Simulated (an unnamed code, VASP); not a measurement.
# Cross-check of NiPt between VASP and the unnamed code, part 2 of 2

One calculation is typed for both programs; each brings its own data sets. How far apart do they land? The cell is taken from a series of runs on this material, whose earlier steps may have relaxed, scaled, displaced or heated it; both programs get it as it stands.

VASP 6.6.1 and the unnamed code.

So far: The starting structure; the unnamed code: relaxation of cell and atoms, PBEsol, DFT+U.

## Step 3: VASP: relaxation of cell and atoms, PBEsol, DFT+U

Level of this step: PBEsol, DFT+U (Ni d 6.2 eV), spin-polarised from a ferromagnetic start; plane waves and PAW (Ni, Pt) (VASP).

The same cell, functional, mesh and smearing now go to VASP, with its own data sets.

Lines of VASP's logs that name or quote its potential files are left out.

INCAR reads:

```
SYSTEM = NiPt
PREC = Accurate
ENCUT = 600
EDIFF = 1E-07
NELM = 200
ISMEAR = 0
SIGMA = 0.1
LREAL = .FALSE.
ALGO = Normal
GGA = PS
NBANDS = 18
ISPIN = 2
MAGMOM = 1.02 0.11
LDAU = .TRUE.
LDAUTYPE = 2
LDAUL = 2 -1
LDAUU = 6.2 0
LDAUJ = 0 0
LDAUPRINT = 1
LASPH = .TRUE.
LMAXMIX = 4
LORBIT = 11
LWAVE = .FALSE.
LCHARG = .FALSE.
ISIF = 3
IBRION = 2
NSW = 80
EDIFFG = -0.005
GGA_COMPAT = .FALSE.
NELMIN = 4
KPAR = 2
```

POSCAR reads:

```
NiPt
1.0
    2.7099400000      0.0000000000      0.0000000000
    0.0000000000      2.7099400000      0.0000000000
    0.0000000000      0.0000000000      3.5783200000
Ni Pt
1 1
Direct
    0.5000000000      0.5000000000      0.5000000000
    0.0000000000      0.0000000000      0.0000000000
```

KPOINTS reads:

```
Automatic mesh
0
Gamma
14 14 10
0 0 0
```

PAW data sets: Ni and Pt (PBE family, release 64).

Command:

```
$ mpirun -np 2 vasp_std
```

Numbers of over 12 decimals in the logs are rounded to 6 here.

The program printed:

```text
[banner, memory and clock lines left out]
running    2 mpi-ranks, on    1 nodes
 distrk:  each k-point on    1 cores,    2 groups
 distr:  one band on    1 cores,    1 groups

 POSCAR found type information on POSCAR NiPt
 POSCAR found :  2 types and       2 ions
|                                                                             |
|               ----> ADVICE to this user running VASP <----                  |
|                                                                             |
|     You enforced a specific xc type in the INCAR file but a different       |
|     [... a line on the potential file left out ...]
|     I HOPE YOU KNOW WHAT YOU ARE DOING!                                     |
|                                                                             |

 LDA part: xc-table for (Slater+PW92), standard interpolation
 POSCAR, INCAR and KPOINTS ok, starting setup
 FFT: planning ... GRIDC
 FFT: planning ... GRID_SOFT
 FFT: planning ... GRID
 WAVECAR not read
 entering main loop
       N       E                     dE             d eps       ncg     rms          rms(c)
DAV:   1     0.115231128914E+03    0.11523E+03   -0.10356E+04 16064   0.147E+03
DAV:   2    -0.478031827695E+01   -0.12001E+03   -0.11137E+03 15788   0.279E+02
DAV:   3    -0.105226672266E+02   -0.57423E+01   -0.55705E+01 17224   0.688E+01
DAV:   4    -0.105891905475E+02   -0.66523E-01   -0.66480E-01 17202   0.655E+00
DAV:   5    -0.105903330656E+02   -0.11425E-02   -0.11425E-02 16954   0.936E-01    0.148E+01
DAV:   6    -0.967904060422E+01    0.91129E+00   -0.29015E+00 18374   0.190E+01    0.660E+00
DAV:   7    -0.983490577667E+01   -0.15587E+00   -0.69918E-01 16826   0.206E+01    0.456E+00
DAV:   8    -0.995030631309E+01   -0.11540E+00   -0.39075E-01 17430   0.118E+01    0.388E+00
DAV:   9    -0.100332928364E+02   -0.82987E-01   -0.29495E-01 16956   0.161E+01    0.234E+00
DAV:  10    -0.100631506250E+02   -0.29858E-01   -0.10356E-01 17728   0.920E+00    0.106E+00
DAV:  11    -0.100724471768E+02   -0.92966E-02   -0.21869E-02 16912   0.209E+00    0.528E-01
DAV:  12    -0.100770252403E+02   -0.45781E-02   -0.49198E-03 18330   0.118E+00    0.341E-01
DAV:  13    -0.100776283322E+02   -0.60309E-03   -0.18924E-03 17884   0.142E+00    0.127E-01
DAV:  14    -0.100778686240E+02   -0.24029E-03   -0.18778E-03 19736   0.131E+00    0.316E-02
DAV:  15    -0.100779306493E+02   -0.62025E-04   -0.43830E-04 16292   0.235E-01    0.238E-02
DAV:  16    -0.100779319610E+02   -0.13117E-05   -0.10398E-05 18940   0.777E-02    0.860E-03
DAV:  17    -0.100779320846E+02   -0.12368E-06   -0.31370E-06 21144   0.447E-02    0.311E-03
DAV:  18    -0.100779322268E+02   -0.14218E-06   -0.64488E-07 15926   0.891E-03    0.120E-03
DAV:  19    -0.100779322461E+02   -0.19314E-07   -0.16176E-08  8148   0.297E-03
   1 F= -.10077932E+02 E0= -.10075804E+02  d E =-.100779E+02  mag=     1.4925
[...]
2 F= -.10078857E+02 E0= -.10076679E+02  d E =-.924957E-03  mag=     1.4927
[...]
3 F= -.10078865E+02 E0= -.10076680E+02  d E =-.932365E-03  mag=     1.4927
[...]
4 F= -.10079451E+02 E0= -.10077215E+02  d E =-.586735E-03  mag=     1.5002
[...]
5 F= -.10079497E+02 E0= -.10077250E+02  d E =-.632525E-03  mag=     1.5035
 curvature:  -0.83 expect dE=-0.971E-05 dE for cont linesearch -0.698E-06
 ZBRENT: interpolating
 opt :   0.9214  next Energy=   -10.079498 (dE=-0.633E-03)
 bond charge predicted
       N       E                     dE             d eps       ncg     rms          rms(c)
DAV:   1    -0.100795056127E+02   -0.85399E-05   -0.31739E-04 16964   0.169E-01    0.243E-02
DAV:   2    -0.100795008761E+02    0.47365E-05   -0.38693E-05 17758   0.194E-01    0.245E-02
DAV:   3    -0.100794978915E+02    0.29846E-05   -0.12691E-05 17038   0.125E-01    0.814E-03
DAV:   4    -0.100794973898E+02    0.50174E-06   -0.13860E-06 17466   0.127E-02    0.479E-03
DAV:   5    -0.100794972957E+02    0.94130E-07   -0.19072E-07  9402   0.861E-03
   6 F= -.10079497E+02 E0= -.10077251E+02  d E =-.632685E-03  mag=     1.5032
 curvature:  -0.85 expect dE=-0.626E-06 dE for cont linesearch -0.644E-07
 trial: gam= 0.00978 g(F)=  0.712E-62 g(S)=  0.734E-06 ort = 0.139E-04 (trialstep = 0.726E+00)
 search vector abs. value=  0.125E-05
 reached required accuracy - stopping structural energy minimisation
```

From OUTCAR (step 3):

```text
ion  position               nearest neighbor table
   1  0.500  0.500  0.500-   2 2.62   2 2.62   2 2.62   2 2.62   2 2.62   2 2.62   2 2.62   2 2.62

  LATTYP: Found a simple tetragonal cell.
 ALAT       =     2.7099400000
 C/A-ratio  =     1.3204425190

 Subroutine GETGRP returns: Found 16 space group operations
 (whereof 16 operations were pure point group operations)

The static configuration has the point symmetry D_4h.

 Found    216 irreducible k-points:

   k-points           NKPTS =    216   k-points in BZ     NKDIM =    216   number of bands    NBANDS=     18

   dimension x,y,z NGX =    24 NGY =   24 NGZ =   30
   dimension x,y,z NGXF=    48 NGYF=   48 NGZF=   60

   ENCUT  =  600.0 eV  44.10 Ry    6.64 a.u.   5.41  5.41  7.15*2*pi/ulx,y,z

   NELECT =      20.0000    total number of electrons

 k-points in reciprocal lattice and weights: Automatic mesh
   0.00000000  0.00000000  0.00000000       0.001
   0.07142857  0.00000000  0.00000000       0.002
   0.14285714  0.00000000  0.00000000       0.002
   0.21428571  0.00000000  0.00000000       0.002
   0.28571429  0.00000000  0.00000000       0.002
   0.35714286  0.00000000  0.00000000       0.002
   0.42857143  0.00000000  0.00000000       0.002
   0.50000000  0.00000000  0.00000000       0.001
   0.07142857  0.07142857  0.00000000       0.002
[...]
0.50000000  0.50000000  0.50000000       0.001

atom =   1  type =  1  l = 2

 onsite density matrix

spin component  1

  0.9647  0.0000  0.0000 -0.0000  0.0000
  0.0000  0.9739 -0.0000  0.0000  0.0000
  0.0000 -0.0000  0.9779  0.0000 -0.0000
 -0.0000  0.0000  0.0000  0.9739  0.0000
  0.0000  0.0000 -0.0000  0.0000  0.9700

spin component  2

  0.9412 -0.0000  0.0000 -0.0000  0.0000
 -0.0000  0.3231 -0.0000  0.0000 -0.0000
  0.0000 -0.0000  0.9750  0.0000 -0.0000
 -0.0000  0.0000  0.0000  0.3231  0.0000
  0.0000 -0.0000 -0.0000  0.0000  0.9655

 occupancies and eigenvectors

  o =  0.3231  v =  0.0000  0.0000  0.0000  0.0000  0.0000  0.0000  0.9993  0.0000  0.0363  0.0000      0.0000  0.0000  0.0000  0.0000  0.0000  0.0000  0.0000  0.0000  0.0000  0.0000
  o =  0.3231  v =  0.0000  0.0000  0.0000  0.0000  0.0000  0.0000  0.0363  0.0000 -0.9993  0.0000      0.0000  0.0000  0.0000  0.0000  0.0000  0.0000  0.0000  0.0000  0.0000  0.0000
  o =  0.9412  v =  0.0000  0.0000  0.0000  0.0000  0.0000  1.0000  0.0000  0.0000  0.0000  0.0000      0.0000  0.0000  0.0000  0.0000  0.0000  0.0000  0.0000  0.0000  0.0000  0.0000
  o =  0.9647  v =  1.0000  0.0000  0.0000  0.0000  0.0000  0.0000  0.0000  0.0000  0.0000  0.0000      0.0000  0.0000  0.0000  0.0000  0.0000  0.0000  0.0000  0.0000  0.0000  0.0000
  o =  0.9655  v =  0.0000  0.0000  0.0000  0.0000  0.0000  0.0000 -0.0000  0.0000 -0.0000 -1.0000      0.0000  0.0000  0.0000  0.0000  0.0000  0.0000  0.0000  0.0000  0.0000  0.0000
  o =  0.9700  v =  0.0000 -0.0000  0.0000  0.0000  1.0000  0.0000  0.0000  0.0000  0.0000  0.0000      0.0000  0.0000  0.0000  0.0000  0.0000  0.0000  0.0000  0.0000  0.0000  0.0000
  o =  0.9739  v =  0.0000 -0.9598  0.0000  0.2805 -0.0000  0.0000  0.0000  0.0000  0.0000  0.0000      0.0000  0.0000  0.0000  0.0000  0.0000  0.0000  0.0000  0.0000  0.0000  0.0000
  o =  0.9739  v =  0.0000  0.2805 -0.0000  0.9598 -0.0000  0.0000  0.0000  0.0000  0.0000  0.0000      0.0000  0.0000  0.0000  0.0000  0.0000  0.0000  0.0000  0.0000  0.0000  0.0000
  o =  0.9750  v =  0.0000  0.0000  0.0000  0.0000  0.0000  0.0000  0.0000  1.0000  0.0000  0.0000      0.0000  0.0000  0.0000  0.0000  0.0000  0.0000  0.0000  0.0000  0.0000  0.0000
  o =  0.9779  v =  0.0000 -0.0000 -1.0000 -0.0000  0.0000  0.0000  0.0000  0.0000  0.0000  0.0000      0.0000  0.0000  0.0000  0.0000  0.0000  0.0000  0.0000  0.0000  0.0000  0.0000

 average (electrostatic) potential at core
       1 -80.8974       2 -63.5484

 E-fermi :  10.1367

 spin component 1
 k-point     1 :       0.0000    0.0000    0.0000
  band No.  band energies     occupation
    ...
      7       6.1231      1.00000
      8       7.0150      1.00000
      9       9.1153      1.00000
     10       9.1153      1.00000
     11       9.7248      1.00000
     12      13.2872      0.00000
     13      20.9018      0.00000
     14      21.5922      0.00000
     15      21.5922      0.00000
     16      27.0270      0.00000
    ...

 k-point     2 :       0.0714    0.0000    0.0000
  band No.  band energies     occupation
    ...
      7       6.1144      1.00000
      8       7.0199      1.00000
      9       8.7988      1.00000
     10       9.1021      1.00000
     11       9.5986      1.00000
     12      13.6967      0.00000
     13      20.4254      0.00000
     14      21.1860      0.00000
     15      21.8264      0.00000
     16      27.1667      0.00000
    ...

 k-point     3 :       0.1429    0.0000    0.0000
  band No.  band energies     occupation
    ...
      7       6.2088      1.00000
      8       7.0666      1.00000
      9       8.1017      1.00000
     10       9.0644      1.00000
     11       9.2636      1.00000
     12      14.6729      0.00000
     13      18.7618      0.00000
     14      21.0368      0.00000
     15      22.4839      0.00000
     16      26.7937      0.00000
    ...

 k-point     4 :       0.2143    0.0000    0.0000
  band No.  band energies     occupation
    ...
      7       6.2593      1.00000
      8       7.2574      1.00000
      9       7.3375      1.00000
     10       8.8188      1.00000
     11       9.0077      1.00000
     12      15.9027      0.00000
     13      16.8898      0.00000
     14      20.9347      0.00000
     15      23.4616      0.00000
     16      26.0527      0.00000
    ...

 k-point     5 :       0.2857    0.0000    0.0000
  band No.  band energies     occupation
    ...
      7       6.1926      1.00000
      8       6.6538      1.00000
      9       7.6537      1.00000
     10       8.3673      1.00000
     11       8.9414      1.00000
     12      15.1539      0.00000
     13      17.2338      0.00000
     14      20.8114      0.00000
     15      24.6517      0.00000
     16      25.3030      0.00000
    ...

 k-point     6 :       0.3571    0.0000    0.0000
  band No.  band energies     occupation
    ...
      7       6.0517      1.00000
      8       6.1201      1.00000
      9       7.9896      1.00000
     10       8.1448      1.00000
     11       8.8784      1.00000
     12      13.7257      0.00000
     13      18.5710      0.00000
     14      20.6710      0.00000
     15      24.7546      0.00000
     16      25.9569      0.00000
    ...

  Total       -0.0012587     -0.0012587     -0.0052203      0.0000000      0.0000000     -0.0000000
  in kB       -0.0769388     -0.0769388     -0.3190957      0.0000000      0.0000000     -0.0000000
  external PRESSURE =      -0.1576578 kB  Pullay stress =       0.0000000 kB

  energy-cutoff  :      600.00
  volume of cell :       26.21
      direct lattice vectors                 reciprocal lattice vectors
     2.722064413  0.000000000  0.000000000     0.367368235 -0.000000000 -0.000000000
     0.000000000  2.722064413 -0.000000000    -0.000000000  0.367368235  0.000000000
     0.000000000 -0.000000000  3.537440598    -0.000000000  0.000000000  0.282690259

 POSITION                                       TOTAL-FORCE (eV/Angst)
 -----------------------------------------------------------------------------------
      1.36103      1.36103      1.76872        -0.000000      0.000000      0.000000
      0.00000     -0.00000      0.00000         0.000000     -0.000000      0.000000
 -----------------------------------------------------------------------------------
    total drift:                                0.000000      0.000000     -0.000000

  FREE ENERGIE OF THE ION-ELECTRON SYSTEM (eV)
  ---------------------------------------------------
  free  energy   TOTEN  =       -10.0794972957 eV

  energy  without entropy=      -10.0750048697  energy(sigma->0) =      -10.07725108

 reached required accuracy - stopping structural energy minimisation

 total charge
# of ion       s       p       d       tot
------------------------------------------
    1        0.457   0.469   8.360   9.286
    2        0.710   0.630   8.094   9.434
--------------------------------------------------
tot          1.167   1.099  16.454  18.720

 magnetization (x)
# of ion       s       p       d       tot
------------------------------------------
    1       -0.002  -0.006   1.332   1.324
    2       -0.015  -0.053   0.275   0.207
--------------------------------------------------
tot         -0.017  -0.059   1.607   1.530

[... 6 further parts left out ...]
```

CONTCAR:

```
NiPt
   1.00000000000000
     2.7220644134545591    0.0000000000000000    0.0000000000000000
     0.0000000000000000    2.7220644134545591   -0.0000000000000000
     0.0000000000000000   -0.0000000000000000    3.5374405981077257
  Ni              Pt
     1     1
Direct
     0.5000000000000000    0.5000000000000000    0.5000000000000000
     0.0000000000000000    0.0000000000000000    0.0000000000000000
```

A U on the itinerant d states of such a compound is hard to justify; it moves the bands at the Fermi level and favours large moments.

## Step 4: Side by side

Known differences besides the potentials themselves: VASP starts from the moments at which the unnamed code ended; U acts on the PAW sphere in VASP and on atomic orbitals in the unnamed code, so only states and trends compare; the data sets hold 36 valence electrons in the unnamed code (on its default PAW (the set named soft_2) files) and 20 in VASP; the cutoff is 420 eV in the unnamed code and 600 eV in VASP; the unnamed code makes its cores anew for this functional, VASP keeps those of its PBE data sets; the unnamed code adds a Pulay correction to the stress that steers its cell, VASP none; site moments are counted in spheres of each program's own size. Total energies have different zeros and are not compared.

Both answers:

```
                                         quantity  unnamed  VASP  difference
                                      volume (Å³)   27.34  26.21     +4.29 %
edge a after relaxation, in the typed setting (Å)   2.734  2.722     +0.42 %
edge c after relaxation, in the typed setting (Å)   3.658  3.537     +3.42 %
                                total moment (μB)    1.14   1.50       -0.37
                               moment on Ni1 (μB)    1.02   1.32       -0.30
                               moment on Pt2 (μB)    0.11   0.21       -0.10
```

The two runs ended with unlike total or site moments, perhaps in different magnetic states; the other differences may follow from that, so they don't measure the programs' precision.

## Step 5: Results

| Property | Result |
| --- | --- |
| difference in total moment (relaxation of cell and atoms, PBEsol, DFT+U) | -0.37 μB |
| difference in volume (relaxation of cell and atoms, PBEsol, DFT+U) | 4.3 % |

The difference in volume is 4.3 % (relaxation of cell and atoms, PBEsol, DFT+U). The data sets hold unlike numbers of valence electrons (36 in the unnamed code and 20 in VASP), so part of the differences may come from the potentials. The runs of the relaxation of cell and atoms, PBEsol, DFT+U pair ended with unlike moments, so it says little about numerical agreement. By the marks of this series, far apart in the relaxation of cell and atoms, PBEsol, DFT+U pair: the difference in volume, 4.3 %. The two walks of the relaxation of cell and atoms, PBEsol, DFT+U pair probably ended in different structures or states, so their differences don't measure the programs' agreement. What causes the difference of the relaxation of cell and atoms, PBEsol, DFT+U pair stays open here. 1 further pair of this series is not shown here. How closely two codes agree says nothing of how well the functional describes the real material.

[Lines on the potential files, build, host, timing and source positions are cut from VASP's logs without a mark.]

[Logs are printed without paths, hosts, clocks, repeated set-up lines and the standing remarks that a program may print on its own settings, such as how far it seeks lower states.]

[Hosts, paths, dates, database ids (printed as entryN), source tags and the programs' standing remarks are cut or masked in the printed files.]

[VASP runs that did not converge can be left out without a line of their own.]
